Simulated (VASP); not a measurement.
# KCdN3O6 (R3) in VASP: notebook

One crystal, KCdN3O6, is run at these levels: LDA, PBE; tasks: single point.

All numbers are computed with VASP 6.6.1; they aren't measurements. Logs are shortened: lines on timing, memory, paths and dates and some standing lists are left out, and cuts for length are marked.

### Step 1. Starting point

Symmetry: R3, No. 146, trigonal system. The conventional cell has a = 7.589 Å, b = 7.589 Å, c = 9.128 Å, α = 90.00°, β = 90.00°, γ = 120.00°. Cd (site symmetry 3) has 3 N at 2.44 Å and 6 O at 2.49 to 2.57 Å as nearest neighbours. K (site symmetry 3) is surrounded by 12 O at 2.99 to 3.30 Å. O (site symmetry 1) is surrounded by 1 N at 1.24 Å. Around O (site symmetry 1) lie 1 N at 1.23 Å. Around N (site symmetry 1) lie 2 O at 1.23 to 1.24 Å.

### Step 2. Single point, LDA

INCAR

```
SYSTEM = KCdN3O6
PREC = Accurate
ENCUT = 520
EDIFF = 1E-7
ISMEAR = 0
SIGMA = 0.05
LREAL = .False.
LASPH = .True.
NELM = 80
ALGO = Normal
ISIF = 2
LWAVE = .False.
LCHARG = .False.
```

KPOINTS

```
regular mesh
0
Gamma
  5 5 5
  0 0 0
```

POSCAR

```
KCdN3O6
5.3343
    0.711311699754      0.410676001331      0.570427859944
   -0.711311699754      0.410676001331      0.570427859944
    0.000000000000     -0.821352002662      0.570427859944
Cd K O N
1 1 6 3
Direct
    0.1096000000      0.1096000000      0.1096000000
    0.6396000000      0.6396000000      0.6396000000
    0.1658000000      0.6846000000      0.3232000000
    0.6846000000      0.3232000000      0.1658000000
    0.3232000000      0.1658000000      0.6846000000
    0.1642000000      0.6814000000      0.9275000000
    0.6814000000      0.9275000000      0.1642000000
    0.9275000000      0.1642000000      0.6814000000
    0.1746000000      0.5631000000      0.1245000000
    0.5631000000      0.1245000000      0.1746000000
    0.1245000000      0.1746000000      0.5631000000
```

Potentials or basis: VASP PAW LDA potentials, release 64 (Cd, K_sv, O, N).

Command:

```bash
$ cat potpaw_LDA.64/Cd/POTCAR potpaw_LDA.64/K_sv/POTCAR potpaw_LDA.64/O/POTCAR potpaw_LDA.64/N/POTCAR > POTCAR
$ mpirun -np 1 vasp_std > vasp.out
```

OUTCAR:

```text
SYSTEM = KCdN3O6
   PREC = Accurate
   ENCUT = 520
   EDIFF = 1E-7
   ISMEAR = 0
   LREAL = .False.
   LASPH = .True.
   NELM = 80
   ISIF = 2

 ion  position               nearest neighbor table
   1  0.110  0.110  0.110-  10 2.44   9 2.44  11 2.44   6 2.49   7 2.49   8 2.49   4 2.57   3 2.57
                             5 2.57
   2  0.640  0.640  0.640-
   3  0.166  0.685  0.323-   9 1.24   1 2.57
   4  0.685  0.323  0.166-  10 1.24   1 2.57
   5  0.323  0.166  0.685-  11 1.24   1 2.57
   6  0.164  0.681  0.928-   9 1.23   1 2.49
   7  0.681  0.928  0.164-  10 1.23   1 2.49
   8  0.928  0.164  0.681-  11 1.23   1 2.49
   9  0.175  0.563  0.124-   6 1.23   3 1.24   1 2.44
  10  0.563  0.124  0.175-   7 1.23   4 1.24   1 2.44
  11  0.124  0.175  0.563-   8 1.23   5 1.24   1 2.44

  LATTYP: Found a trigonal (rhomboedric) cell.
 ALAT       =     5.3343188185
 COS(alpha) =    -0.0119215286

  Lattice vectors:

 A1 = (   3.7943500000,   2.1906689939,   3.0428333333)
 A2 = (  -3.7943500000,   2.1906689939,   3.0428333333)
 A3 = (   0.0000000000,  -4.3813379878,   3.0428333333)

Analysis of symmetry for initial positions (statically):
=====================================================================
 Subroutine PRICEL returns:
 Original cell was already a primitive cell.

 Routine SETGRP: Setting up the symmetry group for a
 trigonal (rhombohedral) supercell.

 Subroutine GETGRP returns: Found  3 space group operations
 (whereof  3 operations were pure point group operations)
 out of a pool of 12 trial point group operations.

The static configuration has the point symmetry C_3 .

Analysis of symmetry for dynamics (positions and initial velocities):
=====================================================================
 Subroutine PRICEL returns:
 Original cell was already a primitive cell.

 Routine SETGRP: Setting up the symmetry group for a
 trigonal (rhombohedral) supercell.

 Subroutine GETGRP returns: Found  3 space group operations
 (whereof  3 operations were pure point group operations)
 out of a pool of 12 trial point group operations.

The dynamic configuration has the point symmetry C_3 .

 Subroutine INISYM returns: Found  3 space group operations
 (whereof  3 operations are pure point group operations),
 and found     1 'primitive' translations

----------------------------------------------------------------------------------------

                                     Primitive cell

  volume of cell :     151.7552

  direct lattice vectors                    reciprocal lattice vectors
     3.794350000  2.190668994  3.042833333     0.131774876  0.076080260  0.109547023
    -3.794350000  2.190668994  3.042833333    -0.131774876  0.076080260  0.109547023
     0.000000000 -4.381337988  3.042833333     0.000000000 -0.152160520  0.109547023

  length of vectors
     5.334318819  5.334318819  5.334318819     0.187492331  0.187492331  0.187492331

  position of ions in fractional coordinates (direct lattice)
     0.109600000  0.109600000  0.109600000
     0.639600000  0.639600000  0.639600000
     0.165800000  0.684600000  0.323200000
     0.684600000  0.323200000  0.165800000
     0.323200000  0.165800000  0.684600000
     0.164200000  0.681400000  0.927500000
     0.681400000  0.927500000  0.164200000
     0.927500000  0.164200000  0.681400000
     0.174600000  0.563100000  0.124500000
     0.563100000  0.124500000  0.174600000
     0.124500000  0.174600000  0.563100000

  ion indices of the primitive-cell ions
   primitive index   ion index
                 1           1
                 2           2
                 3           3
                 4           4
                 5           5
                 6           6
                 7           7
                 8           8
                 9           9
                10          10
                11          11

----------------------------------------------------------------------------------------

 KPOINTS: regular mesh

Automatic generation of k-mesh.
 Grid dimensions read from file:
 generate k-points for:    5    5    5

 Generating k-lattice:

  Cartesian coordinates                     Fractional coordinates (reciprocal lattice)
     0.026354975  0.015216052  0.021909405     0.200000000 -0.000000000  0.000000000
    -0.026354975  0.015216052  0.021909405    -0.000000000  0.200000000  0.000000000
     0.000000000 -0.030432104  0.021909405     0.000000000  0.000000000  0.200000000

  Length of vectors
     0.037498466  0.037498466  0.037498466

  Shift w.r.t. Gamma in fractional coordinates (k-lattice)
     0.000000000  0.000000000  0.000000000

 Subroutine IBZKPT returns following result:
 ===========================================

 Found     23 irreducible k-points:

 Following reciprocal coordinates:
            Coordinates               Weight
  0.000000  0.000000  0.000000      1.000000
  0.200000 -0.000000  0.000000      6.000000
  0.400000 -0.000000  0.000000      6.000000
  0.200000  0.200000  0.000000      6.000000
  0.400000  0.200000  0.000000      6.000000
 -0.400000  0.000000 -0.200000      6.000000
[... 15 lines left out ...]
  0.400000  0.400000  0.400000      2.000000
 -0.400000  0.400000  0.400000      6.000000
   k-points           NKPTS =     23   k-points in BZ     NKDIM =     23   number of bands    NBANDS=     43
   number of dos      NEDOS =    301   number of ions     NIONS =     11
   total plane-waves  NPLWV =  64000
   dimension x,y,z NGX =    40 NGY =   40 NGZ =   40
   dimension x,y,z NGXF=    80 NGYF=   80 NGZF=   80
   ions per type =               1   1   6   3
   NGX,Y,Z   is equivalent  to a cutoff of  12.47, 12.47, 12.47 a.u.
   NGXF,Y,Z  is equivalent  to a cutoff of  24.93, 24.93, 24.93 a.u.
 SYSTEM =  KCdN3O6
   PREC   = accura    normal or accurate (medium, high low for compatibility)
   ISTART =      0    job   : 0-new  1-cont  2-samecut
   ICHARG =      2    charge: 1-file 2-atom 10-const
   ISPIN  =      1    spin polarized calculation?
   LNONCOLLINEAR =      F non collinear calculations
   LSORBIT =      F    spin-orbit coupling
   LASPH  =      T    aspherical Exc in radial PAW
   ENCUT  =  520.0 eV  38.22 Ry    6.18 a.u.   9.92  9.92  9.92*2*pi/ulx,y,z
   NELM   =     80;   NELMIN=  2; NELMDL= -5     # of ELM steps
   EDIFF  = 0.1E-06   stopping-criterion for ELM
   LREAL  =      F    real-space projection
   EDIFFG = 0.1E-05   stopping-criterion for IOM
   NSW    =      0    number of steps for IOM
   IBRION =     -1    ionic relax: 0-MD 1-quasi-New 2-CG
   NFREE  =      0    steps in history (QN), initial steepest desc. (CG)
   ISIF   =      2    stress and relaxation
   ISYM   =      2    0-nonsym 1-usesym 2-fastsym
   POTIM  = 0.5000    time-step for ionic-motion
   TEBEG  =    0.0;   TEEND  =   0.0 temperature during run
   PSTRESS=    0.0 pullay stress
   NELECT =      72.0000    total number of electrons
   NUPDOWN=      -1.0000    fix difference up-down
   EMIN   =  10.00;   EMAX   =-10.00  energy-range for DOS
   EFERMI =   0.00;   METHOD = LEGACY
   ISMEAR =     0;   SIGMA  =   0.05  broadening in eV -4-tet -1-fermi 0-gaus
   EFERMI_NEDOS =   21; number of points for ismear=-14 and -15
   IALGO  =     38    algorithm
   IMIX   =      4    mixing-type and parameters
     AMIX     =   0.40;   BMIX     =  1.00
     AMIX_MAG =   1.60;   BMIX_MAG =  1.00
  volume/ion in A,a.u.               =      13.80        93.10
  Fermi-wavevector in a.u.,A,eV,Ry     =   1.276844  2.412885 22.181991  1.630330
  Thomas-Fermi vector in A             =   2.409477
   LORBIT       =      0    0 simple, 1 ext, 2 COOP (PROOUT), +10 PAW based schemes
   GGA     = CA    functional components
   LHFCALC =     F    Hartree Fock is set to
   AEXX    =    0.0000 exact exchange contribution
   IVDW    =     0    specifies the selected vdW correction
   LEPSILON=     F    determine dielectric tensor
   LRPA    =     F    only Hartree local field effects (RPA)
 non-spin polarized calculation
 Gauss-broadening in eV      SIGMA  =   0.05
  energy-cutoff  :      520.00
  volume of cell :      151.76
 maximum number of plane-waves:      4122
   NGX = 19   NGY = 19   NGZ = 19

 number of electron      72.0000004 magnetization

 Free energy of the ion-electron system (eV)
  ---------------------------------------------------
  ext. energy  EPLUGINS =         0.00000000
  ---------------------------------------------------
  free energy    TOTEN  =       -70.80956423 eV

  energy without entropy =      -70.80956423  energy(sigma->0) =      -70.80956423

 E-fermi :   0.6536     XC(G=0):  -9.7955

 val. band max:        0.4027208388   @ k =   0.0000   0.0000   0.0000
 cond. band min:       2.5667090075   @ k =   0.4000   0.2000   0.0000
 fundamental gap:      2.1639881687
 Fermi energy:         0.6536497706

 k-point     1 :       0.0000    0.0000    0.0000
  band No.  band energies     occupation
      1     -28.2173      2.00000
      2     -24.9475      2.00000
      3     -24.7934      2.00000
      4     -24.7934      2.00000
      5     -20.2156      2.00000
      6     -20.2156      2.00000
[... 35 lines left out ...]
     42       7.5889      0.00000
     43       7.5889      0.00000

 k-point     2 :       0.2000   -0.0000    0.0000
  band No.  band energies     occupation
      1     -28.2169      2.00000
      2     -24.9345      2.00000
      3     -24.8072      2.00000
      4     -24.7904      2.00000
      5     -20.2274      2.00000
      6     -20.2132      2.00000
[... 958 lines left out ...]
 k-point    23 :      -0.4000    0.4000    0.4000
  band No.  band energies     occupation
      1     -28.2149      2.00000
      2     -24.8497      2.00000
      3     -24.8347      2.00000
      4     -24.8242      2.00000
      5     -20.2435      2.00000
      6     -20.2357      2.00000
[... 35 lines left out ...]
     42       7.8362      0.00000
     43       7.9571      0.00000

------------------------ aborting loop because EDIFF is reached ----------------------------------------

  FORCE on cell =-STRESS in cart. coord.  units (eV):
  Direction    XX          YY          ZZ          XY          YZ          ZX
  --------------------------------------------------------------------------------------
  -------------------------------------------------------------------------------------
  Total       -0.0723927     -0.0723927     -1.5317751      0.0000004     -0.0000000      0.0000000
  in kB       -0.7642960     -0.7642960    -16.1719366      0.0000042     -0.0000000      0.0000000
  external PRESSURE =      -5.9001762 kB  Pullay stress =       0.0000000 kB

 VOLUME and BASIS-vectors are now :
 -----------------------------------------------------------------------------
  energy-cutoff  :      520.00
  volume of cell :      151.76
      direct lattice vectors                 reciprocal lattice vectors
     3.794350000  2.190668994  3.042833333     0.131774876  0.076080260  0.109547023
    -3.794350000  2.190668994  3.042833333    -0.131774876  0.076080260  0.109547023
     0.000000000 -4.381337988  3.042833333     0.000000000 -0.152160520  0.109547023

 POSITION                                       TOTAL-FORCE (eV/Angst)
 -----------------------------------------------------------------------------------
      0.00000      0.00000      1.00048         0.000000     -0.000000      0.034120
      0.00000      0.00000      5.83859         0.000000     -0.000000     -0.106849
     -1.96851      0.44690      3.57107        -0.256962     -0.217203      0.526600
      1.37128      1.48133      3.57107        -0.059622      0.331137      0.526600
      0.59723     -1.92823      3.57107         0.316584     -0.113934      0.526600
     -1.96244     -2.21126      5.39525        -0.652682      1.190975     -0.115236
     -0.93379      2.80515      5.39525         1.357755     -0.030248     -0.115236
      2.89623     -0.59389      5.39525        -0.705073     -1.160726     -0.115236
     -1.47410      1.07058      2.62353         0.791725     -0.907492     -0.387121
      1.66420      0.74132      2.62353        -1.181774     -0.231908     -0.387121
     -0.19010     -1.81190      2.62353         0.390049      1.139400     -0.387121
 -----------------------------------------------------------------------------------
    total drift:                                0.000000     -0.000002      0.000927

  FREE ENERGIE OF THE ION-ELECTRON SYSTEM (eV)
  ---------------------------------------------------
  free  energy   TOTEN  =       -70.8095642275 eV

  energy  without entropy=      -70.8095642275  energy(sigma->0) =      -70.80956423
```

Run time: 97 s. Hardware: 1 thread of AMD EPYC 9R45 (Zen 5), shared host; peak memory 0.26 GiB.

Results:

```yaml
Free_energy: -70.8096 eV
Pressure: -0.6 GPa
Largest_force: 1.363 eV/Å
Band_gap_on_the_k_mesh: 2.16 eV, indirect (least direct gap 2.17 eV)
```

Forces in eV/Å, atoms in the order of the input:
```
Cd   0.000  0.000  0.034
K    0.000  0.000 -0.107
O   -0.257 -0.217  0.527
O   -0.060  0.331  0.527
O    0.317 -0.114  0.527
O   -0.653  1.191 -0.115
O    1.358 -0.030 -0.115
O   -0.705 -1.161 -0.115
N    0.792 -0.907 -0.387
N   -1.182 -0.232 -0.387
N    0.390  1.139 -0.387
```

Caveat: the standard files for N, O and F lose accuracy on very short bonds; an odd mesh through Γ misses points on the zone boundary, where band edges often lie; forces of over 1 eV/Å show positions far from the minimum, so gaps and moduli don't describe the material at rest.

[end of part 1 of 2]
